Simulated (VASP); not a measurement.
# MnAu3 (R-3m) in VASP: single point with PBEsol

Aim: the single point of MnAu3 with PBEsol.

All numbers are computed with VASP 6.6.1; they aren't measurements. Logs are shortened: lines on timing, memory, paths and dates and some standing lists are left out, and cuts for length are marked.

**1. The cell of the first run**

It takes space group R-3m (No. 166, trigonal). Conventional cell: a = 3.052 Å, b = 3.052 Å, c = 26.325 Å, α = 90.00°, β = 90.00°, γ = 120.00°. Mn (site symmetry -3m) has 6 Au at 2.69 Å and 6 Mn at 3.05 Å within 3.6 Å. Within 3.6 Å of Au (site symmetry 3m) lie 3 Mn at 2.69 Å and 9 Au at 2.94 to 3.05 Å. Within 3.9 Å of Au (site symmetry -3m) lie 12 Au at 2.94 to 3.05 Å.

**2. Single point, PBEsol, collinear spin, ferromagnetic start**

Input file INCAR:

```
SYSTEM = MnAu3
PREC     = Accurate       ! precision mode
ENCUT    = 520            ! plane-wave cutoff, eV
EDIFF    = 1E-6           ! SCF threshold, eV
ISMEAR   = -1             ! smearing method
SIGMA    = 0.1            ! smearing width, eV
LREAL    = .False.        ! projectors in reciprocal space
LASPH    = .True.         ! aspherical terms in the spheres
NELM     = 150            ! most SCF steps
ALGO     = Normal         ! electronic algorithm
ISIF     = 2              ! what is computed and relaxed
LWAVE    = .False.        ! write WAVECAR
LCHARG   = .False.        ! write CHGCAR
ISPIN    = 2              ! spin polarisation
MAGMOM   = 3.5 0 0 0      ! initial moments
LORBIT   = 11             ! projections on sites
LMAXMIX  = 4              ! l up to which the mixer works
GGA      = PS             ! functional
NBANDS   = 35             ! bands
KPAR     = 4
```

Input file KPOINTS:

```
regular mesh
0
Gamma
  12 12 12
  0 0 0
```

Input file POSCAR:

```
MnAu3
1.0
    1.5262009749      0.8811525437      8.7749710370
   -1.5262009749      0.8811525437      8.7749710370
    0.0000000000     -1.7623050874      8.7749710370
Mn Au
1 3
Direct
    0.0000000000      0.0000000000      0.0000000000
    0.2560150000      0.2560150000      0.2560150000
    0.5000000000      0.5000000000      0.5000000000
    0.7439850000      0.7439850000      0.7439850000
```

Potentials or basis: VASP PAW PBE potentials, release 64 (Mn_pv, Au).

Started as:

```bash
cat potpaw_PBE.64/Mn_pv/POTCAR potpaw_PBE.64/Au/POTCAR > POTCAR
mpirun -np 4 vasp_std > vasp.out
```

OUTCAR:

```text
SYSTEM = MnAu3
   PREC = Accurate
   ENCUT = 520
   EDIFF = 1E-6
   ISMEAR = -1
   LREAL = .False.
   LASPH = .True.
   NELM = 150
   ISIF = 2
   ISPIN = 2
   LORBIT = 11
   GGA = PS

 ion  position               nearest neighbor table
   1  0.000  0.000  0.000-   4 2.69   4 2.69   2 2.69   2 2.69   4 2.69   2 2.69
   2  0.256  0.256  0.256-   1 2.69   1 2.69   1 2.69   3 2.94   3 2.94   3 2.94
   3  0.500  0.500  0.500-   2 2.94   2 2.94   4 2.94   4 2.94   2 2.94   4 2.94
   4  0.744  0.744  0.744-   1 2.69   1 2.69   1 2.69   3 2.94   3 2.94   3 2.94

  LATTYP: Found a trigonal (rhomboedric) cell.
 ALAT       =     8.9501863624
 COS(alpha) =     0.9418447011

  Lattice vectors:

 A1 = (   1.5262009749,   0.8811525437,   8.7749710370)
 A2 = (  -1.5262009749,   0.8811525437,   8.7749710370)
 A3 = (   0.0000000000,  -1.7623050874,   8.7749710370)

Analysis of symmetry for initial positions (statically):
=====================================================================
 Subroutine PRICEL returns:
 Original cell was already a primitive cell.

 Routine SETGRP: Setting up the symmetry group for a
 trigonal (rhombohedral) supercell.

 Subroutine GETGRP returns: Found 12 space group operations
 (whereof 12 operations were pure point group operations)
 out of a pool of 12 trial point group operations.

The static configuration has the point symmetry D_3d.

Analysis of symmetry for dynamics (positions and initial velocities):
=====================================================================
 Subroutine PRICEL returns:
 Original cell was already a primitive cell.

 Routine SETGRP: Setting up the symmetry group for a
 trigonal (rhombohedral) supercell.

 Subroutine GETGRP returns: Found 12 space group operations
 (whereof 12 operations were pure point group operations)
 out of a pool of 12 trial point group operations.

The dynamic configuration has the point symmetry D_3d.

Analysis of structural, dynamic, and magnetic symmetry:
=====================================================================
 Subroutine PRICEL returns:
 Original cell was already a primitive cell.

 Routine SETGRP: Setting up the symmetry group for a
 trigonal (rhombohedral) supercell.

 Subroutine GETGRP returns: Found 12 space group operations
 (whereof 12 operations were pure point group operations)
 out of a pool of 12 trial point group operations.

The overall configuration has the point symmetry D_3d.

 Subroutine INISYM returns: Found 12 space group operations
 (whereof 12 operations are pure point group operations),
 and found     1 'primitive' translations

----------------------------------------------------------------------------------------

                                     Primitive cell

  volume of cell :      70.8043

  direct lattice vectors                    reciprocal lattice vectors
     1.526200975  0.881152544  8.774971037     0.327610851  0.189146213  0.037986830
    -1.526200975  0.881152544  8.774971037    -0.327610851  0.189146213  0.037986830
     0.000000000 -1.762305087  8.774971037     0.000000000 -0.378292426  0.037986830

  length of vectors
     8.950186362  8.950186362  8.950186362     0.380194896  0.380194896  0.380194896

  position of ions in fractional coordinates (direct lattice)
     0.000000000  0.000000000  0.000000000
     0.256015000  0.256015000  0.256015000
     0.500000000  0.500000000  0.500000000
     0.743985000  0.743985000  0.743985000

  ion indices of the primitive-cell ions
   primitive index   ion index
                 1           1
                 2           2
                 3           3
                 4           4

----------------------------------------------------------------------------------------

 KPOINTS: regular mesh

Automatic generation of k-mesh.
 Grid dimensions read from file:
 generate k-points for:   12   12   12

 Generating k-lattice:

  Cartesian coordinates                     Fractional coordinates (reciprocal lattice)
     0.027300904  0.015762184  0.003165569     0.083333333  0.000000000  0.000000000
    -0.027300904  0.015762184  0.003165569     0.000000000  0.083333333  0.000000000
     0.000000000 -0.031524369  0.003165569     0.000000000  0.000000000  0.083333333

  Length of vectors
     0.031682908  0.031682908  0.031682908

  Shift w.r.t. Gamma in fractional coordinates (k-lattice)
     0.000000000  0.000000000  0.000000000

 Subroutine IBZKPT returns following result:
 ===========================================

 Found    189 irreducible k-points:

 Following reciprocal coordinates:
            Coordinates               Weight
  0.000000  0.000000  0.000000      1.000000
  0.083333 -0.000000  0.000000      6.000000
  0.166667  0.000000  0.000000      6.000000
  0.250000 -0.000000  0.000000      6.000000
  0.333333 -0.000000  0.000000      6.000000
  0.416667  0.000000  0.000000      6.000000
[... 16 lines left out ...]
  0.500000  0.166667  0.000000     12.000000
 -0.416667  0.166667  0.000000     12.000000
 [... further k-points ...]
   k-points           NKPTS =    189   k-points in BZ     NKDIM =    189   number of bands    NBANDS=     35
   number of dos      NEDOS =    301   number of ions     NIONS =      4
   total plane-waves  NPLWV = 343000
   dimension x,y,z NGX =    70 NGY =   70 NGZ =   70
   dimension x,y,z NGXF=   140 NGYF=  140 NGZF=  140
   ions per type =               1   3
   NGX,Y,Z   is equivalent  to a cutoff of  13.00, 13.00, 13.00 a.u.
   NGXF,Y,Z  is equivalent  to a cutoff of  26.00, 26.00, 26.00 a.u.
 SYSTEM =  MnAu3
   PREC   = accura    normal or accurate (medium, high low for compatibility)
   ISTART =      0    job   : 0-new  1-cont  2-samecut
   ICHARG =      2    charge: 1-file 2-atom 10-const
   ISPIN  =      2    spin polarized calculation?
   LNONCOLLINEAR =      F non collinear calculations
   LSORBIT =      F    spin-orbit coupling
   LASPH  =      T    aspherical Exc in radial PAW
   ENCUT  =  520.0 eV  38.22 Ry    6.18 a.u.  16.64 16.64 16.64*2*pi/ulx,y,z
   NELM   =    150;   NELMIN=  2; NELMDL= -5     # of ELM steps
   EDIFF  = 0.1E-05   stopping-criterion for ELM
   LREAL  =      F    real-space projection
   EDIFFG = 0.1E-04   stopping-criterion for IOM
   NSW    =      0    number of steps for IOM
   IBRION =     -1    ionic relax: 0-MD 1-quasi-New 2-CG
   NFREE  =      0    steps in history (QN), initial steepest desc. (CG)
   ISIF   =      2    stress and relaxation
   ISYM   =      2    0-nonsym 1-usesym 2-fastsym
   POTIM  = 0.5000    time-step for ionic-motion
   TEBEG  =    0.0;   TEEND  =   0.0 temperature during run
   PSTRESS=    0.0 pullay stress
   NELECT =      46.0000    total number of electrons
   NUPDOWN=      -1.0000    fix difference up-down
   EMIN   =  10.00;   EMAX   =-10.00  energy-range for DOS
   EFERMI =   0.00;   METHOD = LEGACY
   ISMEAR =    -1;   SIGMA  =   0.10  broadening in eV -4-tet -1-fermi 0-gaus
   EFERMI_NEDOS =   21; number of points for ismear=-14 and -15
   IALGO  =     38    algorithm
   IMIX   =      4    mixing-type and parameters
     AMIX     =   0.40;   BMIX     =  1.00
     AMIX_MAG =   1.60;   BMIX_MAG =  1.00
  volume/ion in A,a.u.               =      17.70       119.45
  Fermi-wavevector in a.u.,A,eV,Ry     =   1.417884  2.679413 27.353104  2.010396
  Thomas-Fermi vector in A             =   2.539068
   LORBIT       =     11    0 simple, 1 ext, 2 COOP (PROOUT), +10 PAW based schemes
   GGA     = PS    functional components
   LHFCALC =     F    Hartree Fock is set to
   AEXX    =    0.0000 exact exchange contribution
   IVDW    =     0    specifies the selected vdW correction
   LEPSILON=     F    determine dielectric tensor
   LRPA    =     F    only Hartree local field effects (RPA)
 spin polarized calculation
  energy-cutoff  :      520.00
  volume of cell :       70.80
 maximum number of plane-waves:      1924
 NGX is ok and might be reduce to    70
   NGX = 33   NGY = 33   NGZ = 33

 number of electron      46.0000006 magnetization       4.0404756

 Free energy of the ion-electron system (eV)
  ---------------------------------------------------
  ext. energy  EPLUGINS =         0.00000000
  ---------------------------------------------------
  free energy    TOTEN  =       -21.04262863 eV

  energy without entropy =      -20.99030548  energy(sigma->0) =      -21.01646705

 E-fermi :   7.9386     XC(G=0): -12.3032

 val. band max:        7.9381405706   @ k =  -0.2500   0.3333   0.1667
 cond. band min:       7.9412984893   @ k =  -0.2500  -0.4167   0.1667
 fundamental gap:      0.0031579187
 Fermi energy:         7.9386034918

 spin component 1

 k-point     1 :       0.0000    0.0000    0.0000
  band No.  band energies     occupation
      1     -41.9115      1.00000
      2     -41.8634      1.00000
      3     -41.8634      1.00000
      4      -1.1199      1.00000
      5       0.5797      1.00000
      6       1.1562      1.00000
[... 27 lines left out ...]
     34      22.7610      0.00000
     35      22.7610      0.00000
[... 843 lines left out ...]
      5       1.9620      1.00000
      6       2.1296      1.00000
[... 27 lines left out ...]
     34      17.7537      0.00000
     35      18.7830      0.00000

 [... further k-points ...]

 spin component 2

 k-point     1 :       0.0000    0.0000    0.0000
  band No.  band energies     occupation
      1     -37.9032      1.00000
      2     -37.8408      1.00000
      3     -37.8408      1.00000
      4      -0.9771      1.00000
      5       0.6187      1.00000
      6       1.2423      1.00000
[... 27 lines left out ...]
     34      23.1746      0.00000
     35      23.1746      0.00000
[... 843 lines left out ...]
      5       2.0323      1.00000
      6       2.3550      1.00000
[... 27 lines left out ...]
     34      18.1788      0.00000
     35      19.1144      0.00000

 [... further k-points ...]
[... 5 lines left out ...]
  --------------------------------------------------------------------------------------
  -------------------------------------------------------------------------------------
  Total       -3.6127032     -3.6127032     -3.3671492      0.0000000      0.0000000      0.0000000
  in kB      -81.7491228    -81.7491228    -76.1926667      0.0000000      0.0000000      0.0000000
  external PRESSURE =     -79.8969708 kB  Pullay stress =       0.0000000 kB

 VOLUME and BASIS-vectors are now :
 -----------------------------------------------------------------------------
  energy-cutoff  :      520.00
  volume of cell :       70.80
      direct lattice vectors                 reciprocal lattice vectors
     1.526200975  0.881152544  8.774971037     0.327610851  0.189146213  0.037986830
    -1.526200975  0.881152544  8.774971037    -0.327610851  0.189146213  0.037986830
     0.000000000 -1.762305087  8.774971037     0.000000000 -0.378292426  0.037986830

 POSITION                                       TOTAL-FORCE (eV/Angst)
 -----------------------------------------------------------------------------------
      0.00000      0.00000      0.00000        -0.000000     -0.000000      0.000000
      0.00000      0.00000      6.73957        -0.000000      0.000000     -0.101176
      0.00000      0.00000     13.16246         0.000000     -0.000000      0.000000
      0.00000      0.00000     19.58534        -0.000000     -0.000000      0.101176
 -----------------------------------------------------------------------------------
    total drift:                               -0.000000     -0.000000      0.000000

  FREE ENERGIE OF THE ION-ELECTRON SYSTEM (eV)
  ---------------------------------------------------
  free  energy   TOTEN  =       -21.0426286283 eV

  energy  without entropy=      -20.9903054750  energy(sigma->0) =      -21.01646705

 total charge

# of ion       s       p       d       tot
------------------------------------------
    1        0.292   6.216   4.942  11.449
    2        0.604   0.337   8.693   9.635
    3        0.532   0.282   8.738   9.551
    4        0.604   0.337   8.693   9.635
--------------------------------------------------
tot          2.032   7.173  31.066  40.271

 magnetization (x)

# of ion       s       p       d       tot
------------------------------------------
    1        0.016   0.018   3.762   3.796
    2       -0.033  -0.005   0.083   0.045
    3       -0.013   0.003  -0.001  -0.011
    4       -0.033  -0.005   0.083   0.045
--------------------------------------------------
tot         -0.063   0.011   3.926   3.874
```

Wall time 32 min (4 MPI ranks of Intel Xeon Platinum 8259CL at 2.50GHz (Skylake/Cascade Lake), shared host); peak memory 1.4 GiB.

Results:

* Free energy: -21.0426 eV
* Pressure: -8.0 GPa
* Largest force: 0.101 eV/Å
* Net moment: 4.04 μB per cell
* Site moments: Mn +3.80; Au +0.04, -0.01 (each value once) μB
* Valence electrons inside the program's atomic spheres: Mn 11.45; Au 9.63, 9.55 (each value once)

Forces on the atoms (eV/Å):
```
Mn   0.000  0.000  0.000
Au   0.000  0.000 -0.101
Au   0.000  0.000  0.000
Au   0.000  0.000  0.101
```

Stress tensor (GPa, compression positive):
```
-8.17  0.00  0.00
 0.00 -8.17  0.00
 0.00  0.00 -7.62
```

Caveat: the cell stands under tension; the PAW data sets were made with another functional, which shifts forces and pressure a little; spin-orbit coupling is left out, which moves the levels of the heavy elements.
